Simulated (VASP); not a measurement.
# NbB2 (P6/mmm) in VASP: notebook

The runs below take NbB2 through single point, with PBEsol.

Everything below comes from runs of VASP 6.6.1. Logs are shortened: lines on timing, memory, paths and dates and some standing lists are left out, and cuts for length are marked.

### Step 1. The cell of the first run

Symmetry: P6/mmm, No. 191, hexagonal system. The conventional cell has a = 3.086 Å, b = 3.086 Å, c = 3.306 Å, α = 90.00°, β = 90.00°, γ = 120.00°. Nb (site symmetry 6/mmm) has 12 B at 2.43 Å and 8 Nb at 3.09 to 3.31 Å within 3.4 Å. Within 2.5 Å of B (site symmetry -6m2) lie 3 B at 1.78 Å and 6 Nb at 2.43 Å.

### Step 2. Single point, PBEsol

INCAR reads:

```
PREC = Accurate ; ENCUT = 500
EDIFF = 1E-6 ; ISMEAR = 0
SIGMA = 0.1 ; LREAL = False
LASPH = True ; NELM = 120
ALGO = Normal ; ISIF = 2
LWAVE = False ; LCHARG = False
GGA = PS ; NBANDS = 16
GGA_COMPAT = False
```

KPOINTS reads:

```
Automatic mesh
0
Gamma
  6 6 4
```

POSCAR reads:

```
NbB2
1.0
    3.0860000000      0.0000000000      0.0000000000
   -1.5430000000      2.6725543961      0.0000000000
    0.0000000000      0.0000000000      3.3060000000
Nb B
1 2
Direct
    0.0000000000      0.0000000000      0.0000000000
    0.3333333333      0.6666666667      0.5000000000
    0.6666666667      0.3333333333      0.5000000000
```

Potentials or basis: VASP PAW PBE potentials, release 64 (Nb_sv, B).

Run with:

```bash
> cat potpaw_PBE.64/Nb_sv/POTCAR potpaw_PBE.64/B/POTCAR > POTCAR
> mpirun -np 1 vasp_std > vasp.out
```

OUTCAR:

```text
PREC = Accurate
   ENCUT = 500
   EDIFF = 1E-6
   ISMEAR = 0
   LREAL = False
   LASPH = True
   NELM = 120
   ISIF = 2
   GGA = PS

 ion  position               nearest neighbor table
   1  0.000  0.000  0.000-   2 2.43   3 2.43   2 2.43   3 2.43   3 2.43   3 2.43   2 2.43   2 2.43
                             3 2.43   3 2.43   2 2.43   2 2.43
   2  0.333  0.667  0.500-   3 1.78   3 1.78   3 1.78   1 2.43   1 2.43   1 2.43   1 2.43   1 2.43
                             1 2.43
   3  0.667  0.333  0.500-   2 1.78   2 1.78   2 1.78   1 2.43   1 2.43   1 2.43   1 2.43   1 2.43
                             1 2.43

  LATTYP: Found a hexagonal cell.
 ALAT       =     3.0860000000
 C/A-ratio  =     1.0712896954

  Lattice vectors:

 A1 = (   3.0860000000,   0.0000000000,   0.0000000000)
 A2 = (  -1.5430000000,   2.6725543961,   0.0000000000)
 A3 = (   0.0000000000,   0.0000000000,   3.3060000000)

Analysis of symmetry for initial positions (statically):
=====================================================================
 Subroutine PRICEL returns:
 Original cell was already a primitive cell.

 Routine SETGRP: Setting up the symmetry group for a
 hexagonal supercell.

 Subroutine GETGRP returns: Found 24 space group operations
 (whereof 24 operations were pure point group operations)
 out of a pool of 24 trial point group operations.

The static configuration has the point symmetry D_6h.

Analysis of symmetry for dynamics (positions and initial velocities):
=====================================================================
 Subroutine PRICEL returns:
 Original cell was already a primitive cell.

 Routine SETGRP: Setting up the symmetry group for a
 hexagonal supercell.

 Subroutine GETGRP returns: Found 24 space group operations
 (whereof 24 operations were pure point group operations)
 out of a pool of 24 trial point group operations.

The dynamic configuration has the point symmetry D_6h.

 Subroutine INISYM returns: Found 24 space group operations
 (whereof 24 operations are pure point group operations),
 and found     1 'primitive' translations

----------------------------------------------------------------------------------------

                                     Primitive cell

  volume of cell :      27.2662

  direct lattice vectors                    reciprocal lattice vectors
[... 78 lines left out ...]
   ICHARG =      2    charge: 1-file 2-atom 10-const
   ISPIN  =      1    spin polarized calculation?
   LNONCOLLINEAR =      F non collinear calculations
   LSORBIT =      F    spin-orbit coupling
   LASPH  =      T    aspherical Exc in radial PAW
   ENCUT  =  500.0 eV  36.75 Ry    6.06 a.u.   5.63  5.63  6.03*2*pi/ulx,y,z
   NELM   =    120;   NELMIN=  2; NELMDL= -5     # of ELM steps
   EDIFF  = 0.1E-05   stopping-criterion for ELM
   LREAL  =      F    real-space projection
[... 7 lines left out ...]
   TEBEG  =    0.0;   TEEND  =   0.0 temperature during run
   PSTRESS=    0.0 pullay stress
   NELECT =      19.0000    total number of electrons
   NUPDOWN=      -1.0000    fix difference up-down
   EMIN   =  10.00;   EMAX   =-10.00  energy-range for DOS
   EFERMI =   0.00;   METHOD = LEGACY
   ISMEAR =     0;   SIGMA  =   0.10  broadening in eV -4-tet -1-fermi 0-gaus
   EFERMI_NEDOS =   21; number of points for ismear=-14 and -15
   IALGO  =     38    algorithm
   IMIX   =      4    mixing-type and parameters
     AMIX     =   0.40;   BMIX     =  1.00
     AMIX_MAG =   1.60;   BMIX_MAG =  1.00
  volume/ion in A,a.u.               =       9.09        61.33
  Fermi-wavevector in a.u.,A,eV,Ry     =   1.451390  2.742730 28.661138  2.106534
  Thomas-Fermi vector in A             =   2.568893
   LORBIT       =      0    0 simple, 1 ext, 2 COOP (PROOUT), +10 PAW based schemes
   GGA     = PS    functional components
   LHFCALC =     F    Hartree Fock is set to
   AEXX    =    0.0000 exact exchange contribution
   IVDW    =     0    specifies the selected vdW correction
   LEPSILON=     F    determine dielectric tensor
   LRPA    =     F    only Hartree local field effects (RPA)
 non-spin polarized calculation
 Gauss-broadening in eV      SIGMA  =   0.10
  energy-cutoff  :      500.00
  volume of cell :       27.27
 maximum number of plane-waves:       721
 NGX is ok and might be reduce to    24
   NGX = 11   NGY = 11   NGZ = 13

 number of electron      19.0000000 magnetization

 Free energy of the ion-electron system (eV)
  ---------------------------------------------------
  ext. energy  EPLUGINS =         0.00000000
  ---------------------------------------------------
  free energy    TOTEN  =       -27.42891001 eV

  energy without entropy =      -27.42639128  energy(sigma->0) =      -27.42765064

 E-fermi :  12.7827     XC(G=0): -13.2429

 val. band max:       12.6856463405   @ k =   0.3333   0.3333   0.0000
 cond. band min:      12.8384042176   @ k =   0.1667   0.1667   0.0000
 fundamental gap:      0.1527578770
 Fermi energy:        12.7827476266

 k-point     1 :       0.0000    0.0000    0.0000
  band No.  band energies     occupation
      1     -42.9806      2.00000
      2     -19.2171      2.00000
      3     -18.7194      2.00000
      4     -18.7194      2.00000
      5      -1.7303      2.00000
      6       8.2746      2.00000
[... 376 lines left out ...]
      3     -19.2157      2.00000
      4     -19.2157      2.00000
      5       2.4134      2.00000
      6       2.4134      2.00000
[... 8 lines left out ...]
     15      18.4216      0.00000
     16      21.8529      0.00000

------------------------ aborting loop because EDIFF is reached ----------------------------------------

  FORCE on cell =-STRESS in cart. coord.  units (eV):
  Direction    XX          YY          ZZ          XY          YZ          ZX
  --------------------------------------------------------------------------------------
  -------------------------------------------------------------------------------------
  Total       -0.0724940     -0.0724940      0.2276655     -0.0000000     -0.0000000      0.0000000
  in kB       -4.2597798     -4.2597798     13.3777295     -0.0000000     -0.0000000      0.0000000
  external PRESSURE =       1.6193900 kB  Pullay stress =       0.0000000 kB

 VOLUME and BASIS-vectors are now :
 -----------------------------------------------------------------------------
  energy-cutoff  :      500.00
  volume of cell :       27.27
      direct lattice vectors                 reciprocal lattice vectors
     3.086000000  0.000000000  0.000000000     0.324044070  0.187086931  0.000000000
    -1.543000000  2.672554396  0.000000000     0.000000000  0.374173862  0.000000000
     0.000000000  0.000000000  3.306000000     0.000000000  0.000000000  0.302480339

 POSITION                                       TOTAL-FORCE (eV/Angst)
 -----------------------------------------------------------------------------------
      0.00000      0.00000      0.00000        -0.000000     -0.000000      0.000000
     -0.00000      1.78170      1.65300         0.000000     -0.000000      0.000000
      1.54300      0.89085      1.65300        -0.000000      0.000000     -0.000000
 -----------------------------------------------------------------------------------
    total drift:                               -0.000000      0.000000      0.000000

  FREE ENERGIE OF THE ION-ELECTRON SYSTEM (eV)
  ---------------------------------------------------
  free  energy   TOTEN  =       -27.4289100117 eV

  energy  without entropy=      -27.4263912752  energy(sigma->0) =      -27.42765064
```

It took 8 s on 1 thread of Intel Xeon Platinum 8259CL at 2.50GHz (Skylake/Cascade Lake), shared host; peak memory 0.13 GiB.

What came out:

* Free energy: -27.4289 eV
* Pressure: 0.2 GPa
* Band gap on the k mesh: zero (an odd number of electrons rules out a gap without spin polarisation)

Stress tensor (GPa, compression positive):
```
-0.43  0.00  0.00
 0.00 -0.43  0.00
 0.00  0.00  1.34
```

Levels at points of the mesh, in eV from the Fermi level:
```
           k point  band 5  band 6  band 7  band 8  band 9  band 10  band 11  band 12  band 13  band 14
(0.00, 0.00, 0.00)  -14.51   -4.51   -4.49   -4.49   -3.32     1.15     1.15     3.05     3.05     4.17
(0.50, 0.00, 0.00)  -10.75   -9.96   -5.43   -4.67   -4.42     0.20     1.60     2.52     3.12     5.88
(0.00, 0.00, 0.50)  -12.13   -8.82   -2.12   -2.12   -1.92    -1.92    -1.31    -1.31     0.49     4.16
(0.50, 0.00, 0.50)  -11.56   -8.35   -6.46   -6.02   -3.55     2.03     2.90     3.46     5.00     5.05
```

Caveat: the k points lie up to 0.48 Å⁻¹ apart, too coarse for converged energies and pressures of a metal; the PAW data sets were made with another functional, which shifts forces and pressure a little.

### Step 3. Single point, PBEsol

INCAR reads:

```
SYSTEM = NbB2
ALGO = Normal
EDIFF = 1E-6
ENCUT = 500
GGA = PS
GGA_COMPAT = .False.
ISIF = 2
ISMEAR = 0
LASPH = .True.
LCHARG = .True.
LELF = .True.
LREAL = .False.
LVHAR = .True.
LWAVE = .False.
NBANDS = 16
NELM = 120
PREC = Accurate
SIGMA = 0.1
```

KPOINTS reads:

```
k-points
0
Gamma
  12 12 8
  0 0 0
```

POSCAR is that of step 2.

Potentials or basis: VASP PAW PBE potentials, release 64 (Nb_sv, B).

Run with:

```bash
> cat potpaw_PBE.64/Nb_sv/POTCAR potpaw_PBE.64/B/POTCAR > POTCAR
> mpirun -np 1 vasp_std > vasp.out
```

OUTCAR:

```text
SYSTEM = NbB2
   EDIFF = 1E-6
   ENCUT = 500
   GGA = PS
   ISIF = 2
   ISMEAR = 0
   LASPH = .True.
   LREAL = .False.
   NELM = 120
   PREC = Accurate

 ion  position               nearest neighbor table
   1  0.000  0.000  0.000-   2 2.43   3 2.43   2 2.43   3 2.43   3 2.43   3 2.43   2 2.43   2 2.43
                             3 2.43   3 2.43   2 2.43   2 2.43
   2  0.333  0.667  0.500-   3 1.78   3 1.78   3 1.78   1 2.43   1 2.43   1 2.43   1 2.43   1 2.43
                             1 2.43
   3  0.667  0.333  0.500-   2 1.78   2 1.78   2 1.78   1 2.43   1 2.43   1 2.43   1 2.43   1 2.43
                             1 2.43

  LATTYP: Found a hexagonal cell.
 ALAT       =     3.0860000000
 C/A-ratio  =     1.0712896954

  Lattice vectors:

 A1 = (   3.0860000000,   0.0000000000,   0.0000000000)
 A2 = (  -1.5430000000,   2.6725543961,   0.0000000000)
 A3 = (   0.0000000000,   0.0000000000,   3.3060000000)

Analysis of symmetry for initial positions (statically):
=====================================================================
 Subroutine PRICEL returns:
 Original cell was already a primitive cell.

 Routine SETGRP: Setting up the symmetry group for a
 hexagonal supercell.

 Subroutine GETGRP returns: Found 24 space group operations
 (whereof 24 operations were pure point group operations)
 out of a pool of 24 trial point group operations.

The static configuration has the point symmetry D_6h.

Analysis of symmetry for dynamics (positions and initial velocities):
=====================================================================
 Subroutine PRICEL returns:
 Original cell was already a primitive cell.

 Routine SETGRP: Setting up the symmetry group for a
 hexagonal supercell.

 Subroutine GETGRP returns: Found 24 space group operations
 (whereof 24 operations were pure point group operations)
 out of a pool of 24 trial point group operations.

The dynamic configuration has the point symmetry D_6h.

 Subroutine INISYM returns: Found 24 space group operations
 (whereof 24 operations are pure point group operations),
 and found     1 'primitive' translations

[... 121 lines left out ...]
   GGA     = PS    functional components
   LHFCALC =     F    Hartree Fock is set to
   AEXX    =    0.0000 exact exchange contribution
   IVDW    =     0    specifies the selected vdW correction
   LEPSILON=     F    determine dielectric tensor
   LRPA    =     F    only Hartree local field effects (RPA)
 non-spin polarized calculation
 Gauss-broadening in eV      SIGMA  =   0.10
  energy-cutoff  :      500.00
  volume of cell :       27.27
 maximum number of plane-waves:       721
 NGX is ok and might be reduce to    24
   NGX = 11   NGY = 11   NGZ = 13

 number of electron      19.0000000 magnetization

 Free energy of the ion-electron system (eV)
  ---------------------------------------------------
  ext. energy  EPLUGINS =         0.00000000
  ---------------------------------------------------
  free energy    TOTEN  =       -27.40945964 eV

  energy without entropy =      -27.40400671  energy(sigma->0) =      -27.40673318

 E-fermi :  12.6631     XC(G=0): -13.2434

 val. band max:       12.6592951553   @ k =   0.0000   0.0000   0.3750
 cond. band min:      12.6687141659   @ k =   0.3333   0.3333   0.0000
 fundamental gap:      0.0094190106
 Fermi energy:        12.6631151297

 k-point     1 :       0.0000    0.0000    0.0000
  band No.  band energies     occupation
      1     -43.0095      2.00000
      2     -19.2259      2.00000
      3     -18.7552      2.00000
      4     -18.7552      2.00000
      5      -1.7200      2.00000
      6       8.2664      2.00000
[... 433 lines left out ...]
      3     -19.1741      2.00000
      4     -18.8869      2.00000
      5       0.4681      2.00000
      6       4.6824      2.00000
[... 8 lines left out ...]
     15      19.5296      0.00000
     16      22.7465      0.00000

 [... further k-points ...]

------------------------ aborting loop because EDIFF is reached ----------------------------------------

  FORCE on cell =-STRESS in cart. coord.  units (eV):
  Direction    XX          YY          ZZ          XY          YZ          ZX
  --------------------------------------------------------------------------------------
  -------------------------------------------------------------------------------------
  Total        0.1355035      0.1355035     -0.1568478      0.0000000      0.0000000      0.0000000
  in kB        7.9622517      7.9622517     -9.2164511      0.0000000      0.0000000      0.0000000
  external PRESSURE =       2.2360174 kB  Pullay stress =       0.0000000 kB

 VOLUME and BASIS-vectors are now :
 -----------------------------------------------------------------------------
  energy-cutoff  :      500.00
  volume of cell :       27.27
      direct lattice vectors                 reciprocal lattice vectors
     3.086000000  0.000000000  0.000000000     0.324044070  0.187086931  0.000000000
    -1.543000000  2.672554396  0.000000000     0.000000000  0.374173862  0.000000000
     0.000000000  0.000000000  3.306000000     0.000000000  0.000000000  0.302480339

 POSITION                                       TOTAL-FORCE (eV/Angst)
 -----------------------------------------------------------------------------------
      0.00000      0.00000      0.00000        -0.000000      0.000000      0.000000
     -0.00000      1.78170      1.65300         0.000000      0.000000     -0.000000
      1.54300      0.89085      1.65300        -0.000000      0.000000      0.000000
 -----------------------------------------------------------------------------------
    total drift:                               -0.000000      0.000000      0.000000

  FREE ENERGIE OF THE ION-ELECTRON SYSTEM (eV)
  ---------------------------------------------------
  free  energy   TOTEN  =       -27.4094596434 eV

  energy  without entropy=      -27.4040067100  energy(sigma->0) =      -27.40673318
```

It took 27 s on 1 thread of Intel Xeon Platinum 8259CL at 2.50GHz (Skylake/Cascade Lake), shared host; peak memory 0.16 GiB.

Results:

```
Free energy            : -27.4095 eV
Pressure               : 0.2 GPa
Band gap on the k mesh : zero (an odd number of electrons rules out a gap without spin polarisation)
```

Levels at points of the mesh, in eV from the Fermi level:
```
           k point  band 7  band 8  band 9  band 10  band 11  band 12
(0.00, 0.00, 0.00)   -4.37   -4.37   -3.20     1.25     1.25     3.16
(0.50, 0.00, 0.00)   -5.31   -4.56   -4.28     0.30     1.72     2.61
(0.00, 0.00, 0.50)   -1.98   -1.98   -1.81    -1.81    -1.22    -1.22
(0.50, 0.00, 0.50)   -6.33   -5.91   -3.43     2.15     2.99     3.59
```

Caveat: the PAW data sets were made with another functional, which shifts forces and pressure a little.

### Step 4. Single point, PBEsol

INCAR reads:

```
  PREC = Accurate
  ENCUT = 500
  EDIFF = 1E-6
  ISMEAR = 0
  SIGMA = 0.1
  LREAL = False
  LASPH = True
  NELM = 120
  ALGO = Normal
  ISIF = 2
  LWAVE = False
  LCHARG = False
  GGA = PS
  NBANDS = 16
  GGA_COMPAT = False
```

KPOINTS reads:

```
regular mesh
0
Gamma
  21 21 16
```

POSCAR is that of step 3.

Run with:

```bash
> cat potpaw_PBE.64/Nb_sv/POTCAR potpaw_PBE.64/B/POTCAR > POTCAR
> mpirun -np 1 vasp_std > vasp.out
```

Run time: 1.7 min. Hardware: 1 thread of Intel Xeon Platinum 8259CL at 2.50GHz (Skylake/Cascade Lake), shared host; peak memory 0.28 GiB.

The run converged. Its results:

```yaml
Free_energy: -27.4071 eV
Pressure: 0.3 GPa
Band_gap_on_the_k_mesh: zero (an odd number of electrons rules out a gap without spin polarisation)
```

Stress tensor (GPa, compression positive):
```
 1.24  0.00  0.00
 0.00  1.24  0.00
 0.00  0.00 -1.68
```

Levels at points of the mesh, in eV from the Fermi level:
| k point | band 5 | band 6 | band 7 | band 8 | band 9 | band 10 | band 11 | band 12 | band 13 | band 14 |
| --- | --- | --- | --- | --- | --- | --- | --- | --- | --- | --- |
| (0.00, 0.00, 0.00) | -14.40 | -4.40 | -4.38 | -4.38 | -3.21 | 1.25 | 1.25 | 3.15 | 3.15 | 4.29 |
| (0.00, 0.00, 0.50) | -12.01 | -8.71 | -2.00 | -2.00 | -1.81 | -1.81 | -1.22 | -1.22 | 0.60 | 4.27 |

Caveat: the PAW data sets were made with another functional, which shifts forces and pressure a little.

### Step 5. The runs side by side

| k mesh | gap on the mesh (eV) | pressure (GPa) |
| --- | --- | --- |
| 6 × 6 × 4 | none | 0.2 |
| 12 × 12 × 8 | none | 0.2 |
| 21 × 21 × 16 | none | 0.3 |

Alike in all rows: task single point; level PBEsol; potentials or basis VASP PAW PBE potentials, release 64 (Nb_sv, B); no spin polarisation; cell as given; cutoff (eV) 500; smearing gaussian 0.1 eV.

Caveats: some runs use coarse meshes; the PAW data sets were made with another functional, which shifts forces and pressure a little.

Absolute energies hang on the potentials; compare differences alone.
